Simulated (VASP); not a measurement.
# NbCoB2 (Pnma) in VASP: single point with r2SCAN

Aim: the single point of NbCoB2 with r2SCAN.

Program: VASP 6.6.1. These are calculated values, not measurements. Logs are shortened: lines on timing, memory, paths and dates and some standing lists are left out, and cuts for length are marked.

## Step 1: The cell of the first run

The structure is orthorhombic, space group Pnma (No. 62). The conventional cell has a = 6.075 Å, b = 3.136 Å, c = 8.240 Å, α = 90.00°, β = 90.00°, γ = 90.00°. Within 3.2 Å of Nb (site symmetry m) lie 9 B at 2.35 to 2.66 Å and 5 Co at 2.71 to 3.00 Å and 4 Nb at 3.12 to 3.14 Å. Within 2.5 Å of B (site symmetry m) lie 2 B at 1.84 Å and 2 Co at 1.88 to 2.06 Å and 4 Nb at 2.45 to 2.48 Å. Within 2.6 Å of B (site symmetry m) lie 2 B at 1.84 Å and 3 Co at 2.14 to 2.33 Å and 4 Nb at 2.35 to 2.55 Å. Within 2.6 Å of Co (site symmetry m) lie 5 B at 1.88 to 2.33 Å and 2 Co at 2.52 Å.

## Step 2: Single point, r2SCAN

Input file POSCAR:

```
NbCoB2
1.0
    6.0751160000      0.0000000000      0.0000000000
    0.0000000000      3.1363530000      0.0000000000
    0.0000000000      0.0000000000      8.2395700000
Nb B Co
4 8 4
Direct
    0.1350000000      0.2500000000      0.1300000000
    0.3650000000      0.7500000000      0.6300000000
    0.6350000000      0.2500000000      0.3700000000
    0.8650000000      0.7500000000      0.8700000000
    0.1700000000      0.2500000000      0.8080000000
    0.3300000000      0.7500000000      0.3080000000
    0.6700000000      0.2500000000      0.6920000000
    0.8300000000      0.7500000000      0.1920000000
    0.2420000000      0.2500000000      0.4040000000
    0.2580000000      0.7500000000      0.9040000000
    0.7420000000      0.2500000000      0.0960000000
    0.7580000000      0.7500000000      0.5960000000
    0.9950000000      0.2500000000      0.6200000000
    0.5050000000      0.7500000000      0.1200000000
    0.4950000000      0.2500000000      0.8800000000
    0.0050000000      0.7500000000      0.3800000000
```

Input file INCAR.step1:

```
SYSTEM = NbCoB2
PREC = Accurate
ENCUT = 520
ISMEAR = -1
SIGMA = 0.0162
LREAL = Auto
LASPH = .TRUE.
NELM = 60
NBANDS = 70
GGA = PE
ALGO = Normal
EDIFF = 1E-4
LWAVE = .TRUE.
LCHARG = .FALSE.
```

Input file INCAR.step2:

```
SYSTEM = NbCoB2
PREC = Accurate
ENCUT = 520
EDIFF = 1E-7
ISMEAR = -1
SIGMA = 0.0162
LREAL = Auto
LASPH = .TRUE.
NELM = 60
ALGO = Normal
ISIF = 2
LWAVE = .FALSE.
LCHARG = .FALSE.
METAGGA = R2SCAN
LMIXTAU = .TRUE.
NBANDS = 70
ISTART = 1
```

Input file KPOINTS:

```
Automatic mesh
0
G
  5 10 4
  0 0 0
```

Potentials or basis: VASP PAW PBE potentials, release 64 (Nb_sv, B, Co).

On the command line:

```bash
cat potpaw_PBE.64/Nb_sv/POTCAR potpaw_PBE.64/B/POTCAR potpaw_PBE.64/Co/POTCAR > POTCAR
cp INCAR.step1 INCAR
mpirun -np 1 vasp_std > vasp.out
cp INCAR.step2 INCAR
mpirun -np 1 vasp_std > vasp.out
```

OUTCAR:

```text
SYSTEM = NbCoB2
   PREC = Accurate
   ENCUT = 520
   EDIFF = 1E-7
   ISMEAR = -1
   LREAL = Auto
   LASPH = .TRUE.
   NELM = 60
   ISIF = 2
   METAGGA = R2SCAN
   ISTART = 1

 ion  position               nearest neighbor table
   1  0.135  0.250  0.130-   9 2.35  11 2.40   6 2.45   6 2.45   8 2.48   8 2.48  10 2.55  10 2.55
                            16 2.71  16 2.71  14 2.74  14 2.74  15 3.00
   2  0.365  0.750  0.630-  10 2.35  12 2.40   5 2.45   5 2.45   7 2.48   7 2.48   9 2.55   9 2.55
                            15 2.71  15 2.71  13 2.74  13 2.74  16 3.00
   3  0.635  0.250  0.370-  11 2.35   9 2.40   8 2.45   8 2.45   6 2.48   6 2.48  12 2.55  12 2.55
                            14 2.71  14 2.71  16 2.74  16 2.74  13 3.00
   4  0.865  0.750  0.870-  12 2.35  10 2.40   7 2.45   7 2.45   5 2.48   5 2.48  11 2.55  11 2.55
                            13 2.71  13 2.71  15 2.74  15 2.74  14 3.00
   5  0.170  0.250  0.808-  10 1.84  10 1.84  13 1.88  15 2.06   2 2.45   2 2.45   4 2.48   4 2.48

   6  0.330  0.750  0.308-   9 1.84   9 1.84  14 1.88  16 2.06   1 2.45   1 2.45   3 2.48   3 2.48

   7  0.670  0.250  0.692-  12 1.84  12 1.84  15 1.88  13 2.06   4 2.45   4 2.45   2 2.48   2 2.48

   8  0.830  0.750  0.192-  11 1.84  11 1.84  16 1.88  14 2.06   3 2.45   3 2.45   1 2.48   1 2.48

   9  0.242  0.250  0.404-   6 1.84   6 1.84  16 2.14  16 2.14  13 2.33   1 2.35   3 2.40   2 2.55
                             2 2.55
  10  0.258  0.750  0.904-   5 1.84   5 1.84  15 2.14  15 2.14  14 2.33   2 2.35   4 2.40   1 2.55
                             1 2.55
  11  0.742  0.250  0.096-   8 1.84   8 1.84  14 2.14  14 2.14  15 2.33   3 2.35   1 2.40   4 2.55
                             4 2.55
  12  0.758  0.750  0.596-   7 1.84   7 1.84  13 2.14  13 2.14  16 2.33   4 2.35   2 2.40   3 2.55
                             3 2.55
  13  0.995  0.250  0.620-   5 1.88   7 2.06  12 2.14  12 2.14   9 2.33  16 2.52  16 2.52   4 2.71
                             4 2.71   2 2.74   2 2.74   3 3.00
  14  0.505  0.750  0.120-   6 1.88   8 2.06  11 2.14  11 2.14  10 2.33  15 2.52  15 2.52   3 2.71
                             3 2.71   1 2.74   1 2.74   4 3.00
  15  0.495  0.250  0.880-   7 1.88   5 2.06  10 2.14  10 2.14  11 2.33  14 2.52  14 2.52   2 2.71
                             2 2.71   4 2.74   4 2.74   1 3.00
  16  0.005  0.750  0.380-   8 1.88   6 2.06   9 2.14   9 2.14  12 2.33  13 2.52  13 2.52   1 2.71
                             1 2.71   3 2.74   3 2.74   2 3.00

  LATTYP: Found a simple orthorhombic cell.
 ALAT       =     3.1363530000
 B/A-ratio  =     1.9370000762
 C/A-ratio  =     2.6271181847

  Lattice vectors:

 A1 = (   0.0000000000,  -3.1363530000,   0.0000000000)
 A2 = (   6.0751160000,   0.0000000000,   0.0000000000)
 A3 = (   0.0000000000,   0.0000000000,   8.2395700000)

Analysis of symmetry for initial positions (statically):
=====================================================================
 Subroutine PRICEL returns:
 Original cell was already a primitive cell.

 Routine SETGRP: Setting up the symmetry group for a
 simple orthorhombic supercell.

 Subroutine GETGRP returns: Found  8 space group operations
 (whereof  2 operations were pure point group operations)
 out of a pool of  8 trial point group operations.

The static configuration has the point symmetry S_2 .
 The point group associated with its full space group is D_2h.

Analysis of symmetry for dynamics (positions and initial velocities):
=====================================================================
 Subroutine PRICEL returns:
 Original cell was already a primitive cell.

 Routine SETGRP: Setting up the symmetry group for a
 simple orthorhombic supercell.

 Subroutine GETGRP returns: Found  8 space group operations
 (whereof  2 operations were pure point group operations)
 out of a pool of  8 trial point group operations.

The dynamic configuration has the point symmetry S_2 .
 The point group associated with its full space group is D_2h.

 Subroutine INISYM returns: Found  8 space group operations
 (whereof  2 operations are pure point group operations),
 and found     1 'primitive' translations

----------------------------------------------------------------------------------------

                                     Primitive cell

  volume of cell :     156.9944

  direct lattice vectors                    reciprocal lattice vectors
     6.075116000  0.000000000  0.000000000     0.164605910  0.000000000  0.000000000
     0.000000000  3.136353000  0.000000000     0.000000000  0.318841661  0.000000000
     0.000000000  0.000000000  8.239570000     0.000000000  0.000000000  0.121365557

  length of vectors
     6.075116000  3.136353000  8.239570000     0.164605910  0.318841661  0.121365557

  position of ions in fractional coordinates (direct lattice)
     0.135000000  0.250000000  0.130000000
     0.365000000  0.750000000  0.630000000
     0.635000000  0.250000000  0.370000000
     0.865000000  0.750000000  0.870000000
     0.170000000  0.250000000  0.808000000
     0.330000000  0.750000000  0.308000000
[... 8 lines left out ...]
     0.495000000  0.250000000  0.880000000
     0.005000000  0.750000000  0.380000000

  ion indices of the primitive-cell ions
   primitive index   ion index
                 1           1
                 2           2
                 3           3
                 4           4
                 5           5
                 6           6
[... 8 lines left out ...]
                15          15
                16          16

----------------------------------------------------------------------------------------

 KPOINTS: Automatic mesh

Automatic generation of k-mesh.
 Grid dimensions read from file:
 generate k-points for:    5   10    4

 Generating k-lattice:

  Cartesian coordinates                     Fractional coordinates (reciprocal lattice)
     0.032921182  0.000000000  0.000000000     0.200000000  0.000000000  0.000000000
     0.000000000  0.031884166  0.000000000     0.000000000  0.100000000  0.000000000
     0.000000000  0.000000000  0.030341389     0.000000000  0.000000000  0.250000000

  Length of vectors
     0.032921182  0.031884166  0.030341389

  Shift w.r.t. Gamma in fractional coordinates (k-lattice)
     0.000000000  0.000000000  0.000000000

 Subroutine IBZKPT returns following result:
 ===========================================

 Found     54 irreducible k-points:

 Following reciprocal coordinates:
            Coordinates               Weight
  0.000000  0.000000  0.000000      1.000000
  0.200000  0.000000  0.000000      2.000000
  0.400000  0.000000  0.000000      2.000000
  0.000000  0.100000  0.000000      2.000000
  0.200000  0.100000  0.000000      4.000000
  0.400000  0.100000  0.000000      4.000000
[... 16 lines left out ...]
  0.200000  0.100000  0.250000      8.000000
  0.400000  0.100000  0.250000      8.000000
 [... further k-points ...]
   k-points           NKPTS =     54   k-points in BZ     NKDIM =     54   number of bands    NBANDS=     70
   number of dos      NEDOS =    301   number of ions     NIONS =     16
   total plane-waves  NPLWV =  73728
   dimension x,y,z NGX =    48 NGY =   24 NGZ =   64
   dimension x,y,z NGXF=    96 NGYF=   48 NGZF=  128
   ions per type =               4   8   4
   NGX,Y,Z   is equivalent  to a cutoff of  13.14, 12.72, 12.91 a.u.
   NGXF,Y,Z  is equivalent  to a cutoff of  26.27, 25.44, 25.83 a.u.
 SYSTEM =  NbCoB2
   PREC   = accura    normal or accurate (medium, high low for compatibility)
   ISTART =      1    job   : 0-new  1-cont  2-samecut
   ICHARG =      0    charge: 1-file 2-atom 10-const
   ISPIN  =      1    spin polarized calculation?
   LNONCOLLINEAR =      F non collinear calculations
   LSORBIT =      F    spin-orbit coupling
   LASPH  =      T    aspherical Exc in radial PAW
   ENCUT  =  520.0 eV  38.22 Ry    6.18 a.u.  11.30  5.83 15.32*2*pi/ulx,y,z
   NELM   =     60;   NELMIN=  2; NELMDL=  0     # of ELM steps
   EDIFF  = 0.1E-06   stopping-criterion for ELM
   LREAL  =      T    real-space projection
   EDIFFG = 0.1E-05   stopping-criterion for IOM
   NSW    =      0    number of steps for IOM
   IBRION =     -1    ionic relax: 0-MD 1-quasi-New 2-CG
   NFREE  =      0    steps in history (QN), initial steepest desc. (CG)
   ISIF   =      2    stress and relaxation
   ISYM   =      2    0-nonsym 1-usesym 2-fastsym
   POTIM  = 0.5000    time-step for ionic-motion
   TEBEG  =    0.0;   TEEND  =   0.0 temperature during run
   PSTRESS=    0.0 pullay stress
   NELECT =     112.0000    total number of electrons
   NUPDOWN=      -1.0000    fix difference up-down
   EMIN   =  10.00;   EMAX   =-10.00  energy-range for DOS
   EFERMI =   0.00;   METHOD = LEGACY
   ISMEAR =    -1;   SIGMA  =   0.02  broadening in eV -4-tet -1-fermi 0-gaus
   EFERMI_NEDOS =   21; number of points for ismear=-14 and -15
   IALGO  =     38    algorithm
   IMIX   =      4    mixing-type and parameters
     AMIX     =   0.40;   BMIX     =  1.00
     AMIX_MAG =   1.60;   BMIX_MAG =  1.00
  volume/ion in A,a.u.               =       9.81        66.22
  Fermi-wavevector in a.u.,A,eV,Ry     =   1.462804  2.764299 29.113688  2.139796
  Thomas-Fermi vector in A             =   2.578974
   LORBIT       =      0    0 simple, 1 ext, 2 COOP (PROOUT), +10 PAW based schemes
   METAGGA = R2SCAN    functional components
   LHFCALC =     F    Hartree Fock is set to
   AEXX    =    0.0000 exact exchange contribution
   IVDW    =     0    specifies the selected vdW correction
   LEPSILON=     F    determine dielectric tensor
   LRPA    =     F    only Hartree local field effects (RPA)
 non-spin polarized calculation
  energy-cutoff  :      520.00
  volume of cell :      156.99
 maximum number of plane-waves:      4252
 NGX is ok and might be reduce to    48
   NGX = 23   NGY = 11   NGZ = 31

 number of electron     112.0000004 magnetization

 Free energy of the ion-electron system (eV)
  ---------------------------------------------------
  ext. energy  EPLUGINS =         0.00000000
  ---------------------------------------------------
  free energy    TOTEN  =      -219.20469614 eV

  energy without entropy =     -219.19756852  energy(sigma->0) =     -219.20113233

 E-fermi :  10.9069     XC(G=0): -14.1881

 val. band max:       10.9049382033   @ k =   0.0000   0.3000   0.2500
 cond. band min:      10.9146030683   @ k =   0.0000   0.3000   0.0000
 fundamental gap:      0.0096648650
 Fermi energy:        10.9068865742

 k-point     1 :       0.0000    0.0000    0.0000
  band No.  band energies     occupation
      1     -46.1054      2.00000
      2     -46.0979      2.00000
      3     -46.0625      2.00000
      4     -46.0556      2.00000
      5     -21.7024      2.00000
      6     -21.6744      2.00000
[... 60 lines left out ...]
     67      12.9785      0.00000
     68      14.3642      0.00000

 k-point     2 :       0.2000    0.0000    0.0000
  band No.  band energies     occupation
      1     -46.1047      2.00000
      2     -46.0986      2.00000
      3     -46.0619      2.00000
      4     -46.0563      2.00000
      5     -21.7027      2.00000
      6     -21.6805      2.00000
[... 60 lines left out ...]
     67      13.4612      0.00000
     68      14.5451      0.00000

 k-point     3 :       0.4000    0.0000    0.0000
  band No.  band energies     occupation
      1     -46.1028      2.00000
      2     -46.1005      2.00000
      3     -46.0602      2.00000
      4     -46.0581      2.00000
      5     -21.7008      2.00000
      6     -21.6926      2.00000
[... 1480 lines left out ...]
     67      13.6539      0.00000
     68      14.2993      0.00000

 k-point    24 :       0.4000    0.1000    0.2500
  band No.  band energies     occupation
      1     -46.0976      2.00000
      2     -46.0960      2.00000
      3     -46.0571      2.00000
      4     -46.0556      2.00000
      5     -21.6860      2.00000
      6     -21.6794      2.00000
[... 60 lines left out ...]
     67      14.0112      0.00000
     68      14.2864      0.00000

 [... further k-points ...]

 [bands above 68 left out]

------------------------ aborting loop because EDIFF is reached ----------------------------------------

  FORCE on cell =-STRESS in cart. coord.  units (eV):
  Direction    XX          YY          ZZ          XY          YZ          ZX
  --------------------------------------------------------------------------------------
  -------------------------------------------------------------------------------------
  Total       -8.8614534     -7.5282982     -0.7717009     -0.0000000      0.0000000      0.0000000
  in kB      -90.4339461    -76.8286742     -7.8754532     -0.0000000      0.0000000      0.0000000
  external PRESSURE =     -58.3793578 kB  Pullay stress =       0.0000000 kB

 VOLUME and BASIS-vectors are now :
 -----------------------------------------------------------------------------
  energy-cutoff  :      520.00
  volume of cell :      156.99
      direct lattice vectors                 reciprocal lattice vectors
     6.075116000  0.000000000  0.000000000     0.164605910  0.000000000  0.000000000
     0.000000000  3.136353000  0.000000000     0.000000000  0.318841661  0.000000000
     0.000000000  0.000000000  8.239570000     0.000000000  0.000000000  0.121365557

 POSITION                                       TOTAL-FORCE (eV/Angst)
 -----------------------------------------------------------------------------------
      0.82014      0.78409      1.07114         0.121625      0.000000     -0.968982
      2.21742      2.35226      5.19093        -0.121625     -0.000000     -0.968982
      3.85770      0.78409      3.04864         0.121625     -0.000000      0.968982
      5.25498      2.35226      7.16843        -0.121625     -0.000000      0.968982
      1.03277      0.78409      6.65757         0.600552      0.000000      1.965248
      2.00479      2.35226      2.53779        -0.600552      0.000000      1.965248
[... 8 lines left out ...]
      3.00718      0.78409      7.25082        -1.084880     -0.000000      2.204753
      0.03038      2.35226      3.13104         1.084880     -0.000000      2.204753
 -----------------------------------------------------------------------------------
    total drift:                               -0.000000     -0.000000      0.000000

  FREE ENERGIE OF THE ION-ELECTRON SYSTEM (eV)
  ---------------------------------------------------
  free  energy   TOTEN  =      -219.2046961404 eV

  energy  without entropy=     -219.1975685153  energy(sigma->0) =     -219.20113233
```

Wall time 78 min (1 thread of Oxide Virtual Turin-like, shared host); peak memory 0.49 GiB.

Results:

- Free energy: -219.2047 eV
- Pressure: -5.8 GPa
- Largest force: 2.457 eV/Å
- Band gap on the k mesh: zero (bands 56 and 57 overlap by 0.41 eV)

Forces on the atoms (eV/Å):
```
Nb   0.122  0.000 -0.969
Nb  -0.122  0.000 -0.969
Nb   0.122  0.000  0.969
Nb  -0.122  0.000  0.969
B    0.601  0.000  1.965
B   -0.601  0.000  1.965
B    0.601  0.000 -1.965
B   -0.601  0.000 -1.965
B   -0.602  0.000  1.328
B    0.602  0.000  1.328
B   -0.602  0.000 -1.328
B    0.602  0.000 -1.328
Co  -1.085  0.000 -2.205
Co   1.085  0.000 -2.205
Co  -1.085  0.000  2.205
Co   1.085  0.000  2.205
```

Caveat: the stress differs along the axes, from -9 to -1 GPa; the PAW data sets were made with another functional, which shifts forces and pressure a little; the run has no spin polarisation.
